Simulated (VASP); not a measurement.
# ScCu (Pm-3m) in VASP: single point with PBEsol

Aim: the single point of ScCu with PBEsol.

Everything below comes from runs of VASP 6.6.1. Logs are shortened: lines on timing, memory, paths and dates and some standing lists are left out, and cuts for length are marked.

### 1 The cell of the first run

The structure is cubic, space group Pm-3m (No. 221). The conventional cell has a = 3.256 Å, b = 3.256 Å, c = 3.256 Å, α = 90.00°, β = 90.00°, γ = 90.00°. Within 3.7 Å of Sc (site symmetry m-3m) lie 8 Cu at 2.82 Å and 6 Sc at 3.26 Å. Cu (site symmetry m-3m) has 8 Sc at 2.82 Å and 6 Cu at 3.26 Å within 3.7 Å.

### 2 Single point, PBEsol

INCAR reads:

```
PREC     = Accurate       # precision mode
ENCUT    = 600            # plane-wave cutoff, eV
EDIFF    = 1E-6           # SCF threshold, eV
ISMEAR   = 0              # smearing method
SIGMA    = 0.1            # smearing width, eV
LREAL    = F              # projectors in reciprocal space
LASPH    = T              # aspherical terms in the spheres
NELM     = 120            # most SCF steps
ALGO     = Normal         # electronic algorithm
ISIF     = 2              # what is computed and relaxed
LWAVE    = F              # write WAVECAR
LCHARG   = F              # write CHGCAR
GGA      = PS             # functional
NBANDS   = 18             # bands
GGA_COMPAT= F
```

KPOINTS reads:

```
Automatic mesh
0
Gamma
  7 7 7
```

POSCAR reads:

```
ScCu
1.0
    3.2560000000      0.0000000000      0.0000000000
    0.0000000000      3.2560000000      0.0000000000
    0.0000000000      0.0000000000      3.2560000000
Sc Cu
1 1
Direct
    0.5000000000      0.5000000000      0.5000000000
    0.0000000000      0.0000000000      0.0000000000
```

Potentials or basis: VASP PAW PBE potentials, release 64 (Sc_sv, Cu).

Run with:

```console
cat potpaw_PBE.64/Sc_sv/POTCAR potpaw_PBE.64/Cu/POTCAR > POTCAR
mpirun -np 1 vasp_std > vasp.out
```

OUTCAR:

```text
PREC = Accurate
   ENCUT = 600
   EDIFF = 1E-6
   ISMEAR = 0
   LREAL = F
   LASPH = T
   NELM = 120
   ISIF = 2
   GGA = PS

 ion  position               nearest neighbor table
   1  0.500  0.500  0.500-   2 2.82   2 2.82   2 2.82   2 2.82   2 2.82   2 2.82   2 2.82   2 2.82

   2  0.000  0.000  0.000-   1 2.82   1 2.82   1 2.82   1 2.82   1 2.82   1 2.82   1 2.82   1 2.82

  LATTYP: Found a simple cubic cell.
 ALAT       =     3.2560000000

  Lattice vectors:

 A1 = (   3.2560000000,   0.0000000000,   0.0000000000)
 A2 = (   0.0000000000,   3.2560000000,   0.0000000000)
 A3 = (   0.0000000000,   0.0000000000,   3.2560000000)

Analysis of symmetry for initial positions (statically):
=====================================================================
 Subroutine PRICEL returns:
 Original cell was already a primitive cell.

 Routine SETGRP: Setting up the symmetry group for a
 simple cubic supercell.

 Subroutine GETGRP returns: Found 48 space group operations
 (whereof 48 operations were pure point group operations)
 out of a pool of 48 trial point group operations.

The static configuration has the point symmetry O_h .

Analysis of symmetry for dynamics (positions and initial velocities):
=====================================================================
 Subroutine PRICEL returns:
 Original cell was already a primitive cell.

 Routine SETGRP: Setting up the symmetry group for a
 simple cubic supercell.

 Subroutine GETGRP returns: Found 48 space group operations
 (whereof 48 operations were pure point group operations)
 out of a pool of 48 trial point group operations.

The dynamic configuration has the point symmetry O_h .

 Subroutine INISYM returns: Found 48 space group operations
 (whereof 48 operations are pure point group operations),
 and found     1 'primitive' translations

----------------------------------------------------------------------------------------

                                     Primitive cell

  volume of cell :      34.5186

  direct lattice vectors                    reciprocal lattice vectors
     3.256000000  0.000000000  0.000000000     0.307125307  0.000000000  0.000000000
     0.000000000  3.256000000  0.000000000     0.000000000  0.307125307  0.000000000
     0.000000000  0.000000000  3.256000000     0.000000000  0.000000000  0.307125307

  length of vectors
     3.256000000  3.256000000  3.256000000     0.307125307  0.307125307  0.307125307

  position of ions in fractional coordinates (direct lattice)
     0.500000000  0.500000000  0.500000000
     0.000000000  0.000000000  0.000000000

  ion indices of the primitive-cell ions
   primitive index   ion index
                 1           1
                 2           2

----------------------------------------------------------------------------------------

 KPOINTS: Automatic mesh

Automatic generation of k-mesh.
 Grid dimensions read from file:
 generate k-points for:    7    7    7

 Generating k-lattice:

  Cartesian coordinates                     Fractional coordinates (reciprocal lattice)
     0.043875044  0.000000000  0.000000000     0.142857143  0.000000000  0.000000000
     0.000000000  0.043875044  0.000000000     0.000000000  0.142857143  0.000000000
     0.000000000  0.000000000  0.043875044     0.000000000  0.000000000  0.142857143

  Length of vectors
     0.043875044  0.043875044  0.043875044

  Shift w.r.t. Gamma in fractional coordinates (k-lattice)
     0.000000000  0.000000000  0.000000000

 Subroutine IBZKPT returns following result:
 ===========================================

 Found     20 irreducible k-points:

 Following reciprocal coordinates:
            Coordinates               Weight
  0.000000  0.000000  0.000000      1.000000
  0.142857  0.000000  0.000000      6.000000
  0.285714  0.000000  0.000000      6.000000
  0.428571  0.000000  0.000000      6.000000
  0.142857  0.142857  0.000000     12.000000
  0.285714  0.142857  0.000000     24.000000
[... 12 lines left out ...]
  0.428571  0.428571  0.285714     24.000000
  0.428571  0.428571  0.428571      8.000000
   k-points           NKPTS =     20   k-points in BZ     NKDIM =     20   number of bands    NBANDS=     18
   number of dos      NEDOS =    301   number of ions     NIONS =      2
   total plane-waves  NPLWV =  21952
   dimension x,y,z NGX =    28 NGY =   28 NGZ =   28
   dimension x,y,z NGXF=    56 NGYF=   56 NGZF=   56
   ions per type =               1   1
   NGX,Y,Z   is equivalent  to a cutoff of  14.30, 14.30, 14.30 a.u.
   NGXF,Y,Z  is equivalent  to a cutoff of  28.59, 28.59, 28.59 a.u.
 SYSTEM =  unknown system
   PREC   = accura    normal or accurate (medium, high low for compatibility)
   ISTART =      0    job   : 0-new  1-cont  2-samecut
   ICHARG =      2    charge: 1-file 2-atom 10-const
   ISPIN  =      1    spin polarized calculation?
   LNONCOLLINEAR =      F non collinear calculations
   LSORBIT =      F    spin-orbit coupling
   LASPH  =      T    aspherical Exc in radial PAW
   ENCUT  =  600.0 eV  44.10 Ry    6.64 a.u.   6.50  6.50  6.50*2*pi/ulx,y,z
   NELM   =    120;   NELMIN=  2; NELMDL= -5     # of ELM steps
   EDIFF  = 0.1E-05   stopping-criterion for ELM
   LREAL  =      F    real-space projection
   EDIFFG = 0.1E-04   stopping-criterion for IOM
   NSW    =      0    number of steps for IOM
   IBRION =     -1    ionic relax: 0-MD 1-quasi-New 2-CG
   NFREE  =      0    steps in history (QN), initial steepest desc. (CG)
   ISIF   =      2    stress and relaxation
   ISYM   =      2    0-nonsym 1-usesym 2-fastsym
   POTIM  = 0.5000    time-step for ionic-motion
   TEBEG  =    0.0;   TEEND  =   0.0 temperature during run
   PSTRESS=    0.0 pullay stress
   NELECT =      22.0000    total number of electrons
   NUPDOWN=      -1.0000    fix difference up-down
   EMIN   =  10.00;   EMAX   =-10.00  energy-range for DOS
   EFERMI =   0.00;   METHOD = LEGACY
   ISMEAR =     0;   SIGMA  =   0.10  broadening in eV -4-tet -1-fermi 0-gaus
   EFERMI_NEDOS =   21; number of points for ismear=-14 and -15
   IALGO  =     38    algorithm
   IMIX   =      4    mixing-type and parameters
     AMIX     =   0.40;   BMIX     =  1.00
     AMIX_MAG =   1.60;   BMIX_MAG =  1.00
  volume/ion in A,a.u.               =      17.26       116.47
  Fermi-wavevector in a.u.,A,eV,Ry     =   1.408850  2.662340 27.005625  1.984857
  Thomas-Fermi vector in A             =   2.530966
   LORBIT       =      0    0 simple, 1 ext, 2 COOP (PROOUT), +10 PAW based schemes
   GGA     = PS    functional components
   LHFCALC =     F    Hartree Fock is set to
   AEXX    =    0.0000 exact exchange contribution
   IVDW    =     0    specifies the selected vdW correction
   LEPSILON=     F    determine dielectric tensor
   LRPA    =     F    only Hartree local field effects (RPA)
 non-spin polarized calculation
 Gauss-broadening in eV      SIGMA  =   0.10
  energy-cutoff  :      600.00
  volume of cell :       34.52
 maximum number of plane-waves:      1189
 NGX is ok and might be reduce to    28
   NGX = 13   NGY = 13   NGZ = 13

 number of electron      22.0000012 magnetization

 Free energy of the ion-electron system (eV)
  ---------------------------------------------------
  ext. energy  EPLUGINS =         0.00000000
  ---------------------------------------------------
  free energy    TOTEN  =       -11.40494747 eV

  energy without entropy =      -11.39477519  energy(sigma->0) =      -11.39986133

 E-fermi :   5.3340     XC(G=0): -11.2595

 val. band max:        5.2959085354   @ k =   0.2857   0.2857   0.0000
 cond. band min:       5.3485324870   @ k =   0.2857   0.1429   0.1429
 fundamental gap:      0.0526239516
 Fermi energy:         5.3339652938

 k-point     1 :       0.0000    0.0000    0.0000
  band No.  band energies     occupation
      1     -44.1109      2.00000
      2     -22.7177      2.00000
      3     -22.7177      2.00000
      4     -22.7177      2.00000
      5      -1.7196      2.00000
      6       1.5355      2.00000
[... 10 lines left out ...]
     17      12.1398      0.00000
     18      12.1398      0.00000

 k-point     2 :       0.1429    0.0000    0.0000
  band No.  band energies     occupation
      1     -44.1067      2.00000
      2     -22.7629      2.00000
      3     -22.7140      2.00000
      4     -22.7140      2.00000
      5      -1.3889      2.00000
      6       1.6064      2.00000
[... 10 lines left out ...]
     17      12.9455      0.00000
     18      12.9455      0.00000

 k-point     3 :       0.2857    0.0000    0.0000
  band No.  band energies     occupation
      1     -44.0974      2.00000
      2     -22.8632      2.00000
      3     -22.7057      2.00000
      4     -22.7057      2.00000
      5      -0.4587      2.00000
      6       1.7749      2.00000
[... 10 lines left out ...]
     17      14.6959      0.00000
     18      14.6959      0.00000

 k-point     4 :       0.4286    0.0000    0.0000
  band No.  band energies     occupation
      1     -44.0899      2.00000
      2     -22.9423      2.00000
      3     -22.6990      2.00000
      4     -22.6990      2.00000
      5       0.7732      2.00000
      6       1.9209      2.00000
[... 291 lines left out ...]
      4     -22.8179      2.00000
      5       1.7645      2.00000
      6       1.9861      2.00000
[... 10 lines left out ...]
     17      11.5710      0.00000
     18      13.4752      0.00000

 k-point    19 :       0.4286    0.4286    0.2857
  band No.  band energies     occupation
      1     -44.0573      2.00000
      2     -22.8932      2.00000
      3     -22.8922      2.00000
      4     -22.8113      2.00000
      5       1.7655      2.00000
      6       1.9670      2.00000
[... 10 lines left out ...]
     17      10.4346      0.00000
     18      12.7647      0.00000

 k-point    20 :       0.4286    0.4286    0.4286
  band No.  band energies     occupation
      1     -44.0503      2.00000
      2     -22.8842      2.00000
      3     -22.8831      2.00000
      4     -22.8831      2.00000
      5       1.8737      2.00000
      6       1.9268      2.00000
[... 10 lines left out ...]
     17      11.7553      0.00000
     18      11.7553      0.00000

------------------------ aborting loop because EDIFF is reached ----------------------------------------

  FORCE on cell =-STRESS in cart. coord.  units (eV):
  Direction    XX          YY          ZZ          XY          YZ          ZX
  --------------------------------------------------------------------------------------
  -------------------------------------------------------------------------------------
  Total       -0.7180762     -0.7180762     -0.7180762     -0.0000000     -0.0000000      0.0000000
  in kB      -33.3294330    -33.3294330    -33.3294330     -0.0000000     -0.0000000      0.0000000
  external PRESSURE =     -33.3294330 kB  Pullay stress =       0.0000000 kB

 VOLUME and BASIS-vectors are now :
 -----------------------------------------------------------------------------
  energy-cutoff  :      600.00
  volume of cell :       34.52
      direct lattice vectors                 reciprocal lattice vectors
     3.256000000  0.000000000  0.000000000     0.307125307  0.000000000  0.000000000
     0.000000000  3.256000000  0.000000000     0.000000000  0.307125307  0.000000000
     0.000000000  0.000000000  3.256000000     0.000000000  0.000000000  0.307125307

 POSITION                                       TOTAL-FORCE (eV/Angst)
 -----------------------------------------------------------------------------------
      1.62800      1.62800      1.62800         0.000000      0.000000      0.000000
      0.00000      0.00000      0.00000         0.000000      0.000000      0.000000
 -----------------------------------------------------------------------------------
    total drift:                                0.000000      0.000000      0.000000

  FREE ENERGIE OF THE ION-ELECTRON SYSTEM (eV)
  ---------------------------------------------------
  free  energy   TOTEN  =       -11.4049474675 eV

  energy  without entropy=      -11.3947751918  energy(sigma->0) =      -11.39986133
```

It took 16 s on 1 thread of AMD EPYC 7R13 (Zen 3), shared host; peak memory 0.13 GiB.

Results:

* Free energy: -11.4049 eV
* Pressure: -3.3 GPa
* Band gap on the k mesh: zero (bands 11 and 12 overlap by 1.69 eV)

Levels at points of the mesh, in eV from the Fermi level:
| k point | band 7 | band 8 | band 9 | band 10 | band 11 | band 12 | band 13 | band 14 | band 15 | band 16 |
| --- | --- | --- | --- | --- | --- | --- | --- | --- | --- | --- |
| (0.00, 0.00, 0.00) | -3.80 | -2.96 | -2.96 | -2.96 | 0.55 | 0.55 | 3.21 | 3.21 | 3.21 | 6.81 |

Caveat: the cell stands under tension; the PAW data sets were made with another functional, which shifts forces and pressure a little.

The gap in the log of VASP goes by the Fermi energy; the results here count the filled bands.